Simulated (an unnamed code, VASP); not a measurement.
# Cross-check of GaSb between VASP and the unnamed code, part 2 of 2

Wanted: the spread between two codes on one cell, functional and k mesh. The cell is taken from a series of runs on this material, whose earlier steps may have relaxed, scaled, displaced or heated it; both programs get it as it stands.

VASP 6.6.1 and the unnamed code.

So far: The structure; VASP: zone-centre phonons, PBE.

## 3. The unnamed code: zone-centre phonons, PBE

Level of this step: the unnamed code beside VASP: Kohn-Sham DFT, plane waves, PBE (unnamed code).

The unnamed code runs on its default PAW (the set named soft_2) files.

The same cell, functional, mesh and smearing now go to the unnamed code, which takes its cutoff from its data sets.

File input.yaml:

```yaml
crystal:
  lattice:
    - [0.0, 3.1223782033, 3.1223782033]
    - [3.1223782033, 0.0, 3.1223782033]
    - [3.1223782033, 3.1223782033, 0.0]
  atoms:
    - { symbol: Ga, position: [0.0, 0.0, 0.0] }
    - { symbol: Sb, position: [0.25, 0.25, 0.25] }
kpoints:
  mp_grid: { grid: [12, 12, 12] }
hamiltonian:
  xc: pbe
scf:
  occupations: { method: methfessel_paxton, width: 0.2 }
output:
  eigenvalues: true
phonons:
  method: dfpt
  qmesh: [4, 4, 4]
  temperatures: { t_max: 1000, t_step: 50 }
  qpath:
    path:
      - [[0.0, 0.0, 0.0], [-0.5, -0.5, 0.0], [-0.375, -0.375, 0.25]]
      - [[-0.375, 0.0, 0.375], [0.0, 0.0, 0.0], [0.0, 0.0, 0.5], [-0.5, -0.25, 0.25], [-0.5, -0.5, 0.0]]
    npoints: 10
```

Run with:

```
> dft run input.yaml --threads 4 --pin off --max-ram 8192MiB --backend cpu --events-out ev --progress --plain --runs-dir out
```

Numbers of over 12 decimals in the logs are rounded to 6 here.

Output:

```text
Warning: phonons: the dynamical matrix that this run interpolates holds no multipole term above the dipole-dipole one, and a site of this crystal is no centre of inversion, so its interpolated transverse optical and acoustic branches and sound speeds can stay off near Gamma, and the density of states and the thermodynamics with them. What a run solves at a wave vector of phonons.qpoints, Gamma apart, where the deck admits one, is free of this, and under fd what a larger phonons.supercell samples
Engine: dft, aarch64-unknown-linux-gnu
Pseudopotentials: kind: paw
Pseudopotential: Ga, paw, valence charge 13, recommended cutoff 420 eV (normal), Ga.paw
Pseudopotential: Sb, paw, valence charge 15, recommended cutoff 420 eV (normal), Sb.paw
Functional definition: PBE
  parameter kappa = 0.804
  parameter beta = 0.066725
  exchange = pbe_x(kappa = kappa, mu = beta*pi^2/3)
  correlation = pbe_c(beta = beta)
Crystal: 2 atoms, lattice volume = 60.882 Å³
Basis set: ecut = 420 eV, 1243 PW (Γ), exchange–correlation on 60×60×60 points (8 copies of the dense FFT grid, shifted against one another)
Bands: 18, of which v1, the nominal top of the filled ones, is band 14 counted from 1 (13 counted from 0)
Symmetry: 24 space group operations
k-points: 72 of 1728 (time reversal used)
Non-local potential: Ga, projectors of the file, l = 0: 2, l = 1: 2, l = 2: 3, l = 3: 1
Non-local potential: Sb, projectors of the file, l = 0: 2, l = 1: 2, l = 2: 2, l = 3: 2
PAW form: soft (Blöchl's): semilocal exchange-correlation on the pseudo side does not see the compensation charge
PAW one-centre angular grid: Ga, 590 points (default); XC on 64 Gauss nodes
PAW one-centre angular grid: Sb, 590 points (default); XC on 64 Gauss nodes
Initial density: superposition of atomic densities (neutral atoms: chi_scale 0, normalization atom), corrected by the library's trained network
Initial wavefunctions: pseudopotential atomic-orbital guess
Functional: x = pbe(κ = 0.804, μ = 0.219515), c = pbe(β = 0.066725)
SCF iter   1: F=—  HF=-10267.839333 eV  |F-HF|=—  |Δ(HF+E_count)|=         —  Δρ=1.32e-3  dr2=2.02e-3  ethr=1.77e-3  ⟨swp⟩=5.1  Hψ=6241  notcnv=0
preconditioner: auto → none  [insulator: Δε(μ)=0.277 eV  Ē_g=14.327 eV  σ=0.200 eV  W_gap=0.73  n_scr=14 (ndim 8)  ℏωp=20.2 eV  f_vac=0.108  D(μ)=0.04/eV (n_scr^D=0)  ε∞_Penn≈3.0]
SCF iter   2: F=—  HF=-10267.837920 eV  |F-HF|=—  |Δ(HF+E_count)|=   1.41e-3  S|Δr|=    0.00e0  Δρ=5.99e-4  dr2=2.76e-4  ethr=7.22e-6  ⟨swp⟩=2.0  Hψ=2518  notcnv=0
SCF iter   3: F=—  HF=-10267.837933 eV  |F-HF|=—  |Δ(HF+E_count)|=   1.34e-5  S|Δr|=    0.00e0  Δρ=2.72e-4  dr2=4.46e-5  ethr=9.85e-7  ⟨swp⟩=2.0  Hψ=1945  notcnv=0
SCF iter   4: F=—  HF=-10267.837951 eV  |F-HF|=—  |Δ(HF+E_count)|=   1.73e-5  S|Δr|=    0.00e0  Δρ=8.18e-5  dr2=3.01e-6  ethr=1.59e-7  ⟨swp⟩=2.0  Hψ=1945  notcnv=0
SCF iter   5: F=—  HF=-10267.837959 eV  |F-HF|=—  |Δ(HF+E_count)|=   8.64e-6  S|Δr|=    0.00e0  Δρ=3.46e-5  dr2=4.21e-7  ethr=1.08e-8  ⟨swp⟩=2.0  Hψ=2309  notcnv=0
SCF iter   6: F=—  HF=-10267.837959 eV  |F-HF|=—  |Δ(HF+E_count)|=   8.33e-8  S|Δr|=    0.00e0  Δρ=9.32e-6  dr2=2.69e-8  ethr=1.50e-9  ⟨swp⟩=2.0  Hψ=2305  notcnv=0
SCF iter   7: F=—  HF=-10267.837959 eV  |F-HF|=—  |Δ(HF+E_count)|=   4.53e-8  S|Δr|=    0.00e0  Δρ=1.13e-6  dr2=4.09e-10  ethr=9.61e-11  ⟨swp⟩=2.0  Hψ=1950  notcnv=0
SCF iter   8: F=-10267.837959 eV  HF=-10267.837959 eV  |F-HF|=1.82e-12  |Δ(HF+E_count)|=  3.82e-10  S|Δr|=    0.00e0  Δρ=8.86e-8  dr2=2.78e-12  ethr=1.00e-12  ⟨swp⟩=5.0  Hψ=6760  notcnv=0
SCF 1 converged in 8 iterations: F = -10267.837959 eV  dr2 = 2.78e-12
  greatest PAW one-centre occupation: 0.995 electrons in one spin orbital (limit 2), on the Sb atom at site 1 (counted from 0), in its partial waves of l = 2
Initial density: read from a saved state, or passed on in memory by an earlier SCF of this step, an earlier step, the calling program or the single point that the run made first
iter 1 solved again at ethr=2.63e-7 eV; its pass at ethr=3.10e-3 eV (dr2=7.35e-5 eV) is discarded
SCF iter   1: F=—  HF=-10267.837958 eV  |F-HF|=—  |Δ(HF+E_count)|=         —  Δρ=1.47e-6  dr2=1.31e-9  ethr=2.63e-7  ⟨swp⟩=3.0  Hψ=9534  notcnv=0
eigensolver tolerance schedule: the retry pair's looser diagonalisation over-reported the residual by 56116.02 of it (diagonalisation noise at an unbounded share of the residual, at the tolerance the schedule requests for it); recorded, not acted on — ethr = c·dr2/N_el stays at c = 1.0e-1
preconditioner: auto → none  [insulator: Δε(μ)=0.286 eV  Ē_g=14.317 eV  σ=0.200 eV  W_gap=0.73  n_scr=14 (ndim 8)  ℏωp=20.2 eV  f_vac=0.101  D(μ)=0.04/eV (n_scr^D=0)  ε∞_Penn≈3.0]
SCF iter   2: F=—  HF=-10267.837959 eV  |F-HF|=—  |Δ(HF+E_count)|=   1.03e-6  S|Δr|=    0.00e0  Δρ=1.30e-6  dr2=1.58e-9  ethr=4.68e-12  ⟨swp⟩=4.1  Hψ=3618  notcnv=0
SCF iter   3: F=—  HF=-10267.837959 eV  |F-HF|=—  |Δ(HF+E_count)|=  6.24e-10  S|Δr|=    0.00e0  Δρ=6.44e-7  dr2=3.01e-10  ethr=4.68e-12  ⟨swp⟩=2.0  Hψ=1898  notcnv=0
SCF iter   4: F=—  HF=-10267.837959 eV  |F-HF|=—  |Δ(HF+E_count)|=  6.37e-11  S|Δr|=    0.00e0  Δρ=4.42e-7  dr2=1.20e-10  ethr=1.07e-12  ⟨swp⟩=1.0  Hψ=1296  notcnv=0
[...]
SCF 2 converged in 7 iterations: F = -10267.837959 eV  dr2 = 3.07e-12
NSCF: frozen V_eff on 72 k-points
NSCF: frozen V_eff on 163 k-points
DFPT response loops at q = (0, 0, 0) (fractional): preconditioner auto → Kerker (q_TF=auto, 2.397 Å⁻¹) (partly filled bands, converged f_vac=0.101); β = 1.00, the filter's whole step (`scf.mixing.beta` (0.50) is not read by the response loops under this deck's `scf.mixing.preconditioner`; to damp them name `kerker` or `kerker_dos`, under which they read `scf.mixing.beta`, and type it under 1.00, their step now; both keys bind the ground state too); Broyden in place of MSR1
NSCF: frozen V_eff on 1872 k-points
DFPT response loops at q = (0, 0, 0.25) (fractional): mixed as the last ones told, above
NSCF: frozen V_eff on 952 k-points
DFPT response loops at q = (0, 0, -0.5) (fractional): mixed as the last ones told, above
NSCF: frozen V_eff on 1020 k-points
DFPT response loops at q = (0, 0.25, 0.25) (fractional): mixed as the last ones told, above
NSCF: frozen V_eff on 3456 k-points
DFPT response loops at q = (0, 0.25, -0.5) (fractional): mixed as the last ones told, above
NSCF: frozen V_eff on 1872 k-points
DFPT response loops at q = (0, 0.25, -0.25) (fractional): mixed as the last ones told, above
NSCF: frozen V_eff on 560 k-points
DFPT response loops at q = (0, -0.5, -0.5) (fractional): mixed as the last ones told, above
NSCF: frozen V_eff on 1020 k-points
DFPT response loops at q = (0.25, -0.5, -0.25) (fractional): mixed as the last ones told, above
SCF converged after 8 iterations
Stability not checked: this state was not tested for a lower state beside it, because cold or Methfessel-Paxton smearing, or corrected tetrahedra, fill the levels in a way that the test cannot read (fill_not_monotonic; see scf.lower_state_search)
Free energy (F): -10267.837959 eV
Harris-Foulkes:  -10267.837959 eV  (|F-HF|=1.82e-12)
Internal energy: -10267.838506 eV  (E = F + TS)
E sigma→0 (E₀):  -10267.838096 eV
Entropy (-TS):   0.000546 eV (0.273 meV/atom)
Fermi energy:    6.981059 eV
Step filling:    the computed levels leave a gap of 0.0000 eV = 0.0 smearing widths at the electron count; against every level under it full and every level over it empty, smearing changes F+E_penalty+E_count by +0.184 meV and its σ→0 estimate by +0.048 meV
--- Per-component energies (eV) ---
  E_band       = -279.232994
  E_kinetic    = 321.631377
  E_local      = -3995.492315  (includes V_loc(G=0)·N_el)
  E_nonlocal   = 786.925155
  E_hartree    = 1833.720924
  E_xc         = -206.673680
  E_vxc        = -153.065082  (∫ρ·V_xc dr)
  E_paw        = -6564.652418  (= ΣΔE_a)
  E_vpaw       = -906.673801  (= ΣTr[D̂ρ^β])
  E_aug_tail   = -0.000119  (compensation charges beyond the density's cutoff)
  E_ewald      = -2443.297431
  E_smearing   = 0.000546  (= −TS)
  E_closure    = 0.000000  (closes the sum)
  Σ components = -10267.837959   (vs F -10267.837959, Δ=0.00e0)
--- Band table (eV; the first three rows and the last of 72) ---
  k-point 0: bands = [... 10 lower, -4.1339, 6.5414, 6.9329, 6.9329, 6.9329, 9.7335, 9.7335, 9.7335]
  k-point 1: bands = [... 10 lower, -4.0677, 5.5040, 6.8229, 6.8229, 7.5947, 9.8882, 9.8882, 9.9411]
  k-point 2: bands = [... 10 lower, -3.8734, 4.2239, 6.5706, 6.5706, 7.7634, 10.2344, 10.2344, 10.7235]
  k-point 71: bands = [... 10 lower, -1.8924, 0.5181, 3.8651, 4.0780, 10.3928, 11.2049, 11.2416, 11.7090]
--- Phonons (Γ-DFPT): 2 representative perturbations + reference (Σ response iterations 6) ---
  ASR residual: 2.090e-5 → 0.000e0 eV/Å²; symmetrization residual: 9.942e-6 eV/Å²
  ASR residual per site (eV/Å²): 3.92e-6 2.09e-5
  Γ frequencies (cm⁻¹): 0.00 0.00 0.00 204.29 204.29 204.29
--- Phonons (arbitrary-q DFPT): 8 irreducible q on the 4×4×4 mesh ---
  q = [0.0000, 0.0000, 0.0000] (star 1, of the zone-centre solve; hermiticity 2.92e-6, symmetrization 6.60e-12): -0.00 0.00 0.00 204.29 204.29 204.29
  q = [0.0000, 0.0000, 0.2500] (star 8, 2 solved perturbations on 936 of 1728 k-point pairs; hermiticity 6.43e-6, symmetrization 9.99e-13): 36.94 36.94 91.74 199.75 199.75 205.28
  q = [0.0000, 0.0000, -0.5000] (star 4, 2 solved perturbations on 476 of 1728 k-point pairs; hermiticity 8.71e-6, symmetrization 1.18e-12): 43.95 43.95 143.02 183.49 197.58 197.58
  q = [0.0000, 0.2500, 0.2500] (star 6, 4 solved perturbations in 1608 linear systems a pass and spin channel, the states on 510 of 1728 k-point pairs; hermiticity 4.56e-6, symmetrization 1.11e-12): 49.19 49.19 93.04 191.26 191.26 209.41
  q = [0.0000, 0.2500, -0.5000] (star 24, 4 solved perturbations in 5328 linear systems a pass and spin channel, the states on 1728 of 1728 k-point pairs; hermiticity 1.29e-5, symmetrization 1.36e-12): 53.96 72.08 123.74 177.81 189.43 196.87
  q = [0.0000, 0.2500, -0.2500] (star 12, 4 solved perturbations in 2892 linear systems a pass and spin channel, the states on 936 of 1728 k-point pairs; hermiticity 8.07e-6, symmetrization 2.34e-12): 52.16 71.63 112.11 176.67 192.65 200.36
  q = [0.0000, -0.5000, -0.5000] (star 3, 4 solved perturbations in 886 linear systems a pass and spin channel, the states on 280 of 1728 k-point pairs; hermiticity 7.16e-6, symmetrization 6.78e-13): 54.39 54.39 145.78 187.02 187.02 192.35
  q = [0.2500, -0.5000, -0.2500] (star 6, 4 solved perturbations in 1544 linear systems a pass and spin channel, the states on 510 of 1728 k-point pairs; hermiticity 6.01e-6, symmetrization 1.50e-12): 70.93 75.10 127.45 166.80 187.88 192.24
  sum rule: each row above includes the acoustic sum rule's correction from the zone centre's row sums; it moved no ω² by more than (0.22 cm⁻¹)²
  mesh force constants: q→R imaginary residual 1.86e-18; ASR residual 2.090e-5 → 0.000e0 eV/Å²; symmetrization residual 4.441e-15 eV/Å²
  interpolated dispersion: 62 rows × 6 modes
  density of states and harmonic sums: on the 20×20×20 q-mesh, interpolated from the force constants of a 4×4×4 supercell (no non-analytic term)
  largest difference from the sums on the solved wave vectors: F 1.28e-2 eV, S 1.68e-5 and C_V 4.02e-6 eV/K
  zero-point energy: 0.049764 eV/cell   skipped modes (ω ≤ 0): 3   left out of the sums: 6.25e-5 of the cell's modes: C_V's classical limit lies that fraction below 3 k_B per atom; for a crystal, a wire or a layer, F and S can be off by more, and a phonons.interpolated_qmesh denser along its periods is the remedy for the sampling
```

Elapsed: 5.6 min, on 4 threads of Arm Neoverse V2, shared host; peak memory 4.2 GiB.

In the SCF lines HF is the Harris–Foulkes energy and dr2 the Hartree energy of the density residual, in eV; the loop may stop once dr2 is under the threshold and the program's other checks hold. Hψ counts applications of the Hamiltonian.

## 4. Side by side

Known differences besides the potentials themselves: VASP's run holds the zone centre alone; the data sets hold 28 valence electrons in the unnamed code (on its default PAW (the set named soft_2) files) and 18 in VASP; the cutoff is 420 eV in the unnamed code and 500 eV in VASP. Total energies have different zeros and are not compared.

Compared:

```
                  quantity  unnamed  VASP  difference
optical mode 1 to 3 (cm⁻¹)   204.3  205.8     -0.76 %
```

Modes are paired by rising frequency, not by their patterns, so a pair may set unlike modes beside each other; they are those without the splitting of longitudinal modes.

## 5. Results

- r.m.s. difference of the optical zone-centre modes, each program's sorted by frequency (zone-centre phonons, PBE): 1.6 cm⁻¹
- difference in optical mode 1 to 3 (zone-centre phonons, PBE): -0.8 %

The r.m.s. difference of the optical zone-centre modes, each program's sorted by frequency is 1.6 cm⁻¹ (zone-centre phonons, PBE). The data sets hold unlike numbers of valence electrons (28 in the unnamed code and 18 in VASP), so part of the differences may come from the potentials. Among the rows given in per cent, the largest difference of the zone-centre phonons, PBE pair is in optical mode 1 to 3, -0.8 %. How closely two codes agree says nothing of how well the functional describes the real material.

[Lines on the potential files, build, host, timing and source positions are cut from VASP's logs without a mark.]

[Logs are printed without paths, hosts, clocks, repeated set-up lines and the standing remarks that a program may print on its own settings, such as how far it seeks lower states.]

[Hosts, paths, dates, database ids (printed as entryN), source tags and the programs' standing remarks are cut or masked in the printed files.]

[VASP runs that did not converge can be left out without a line of their own.]
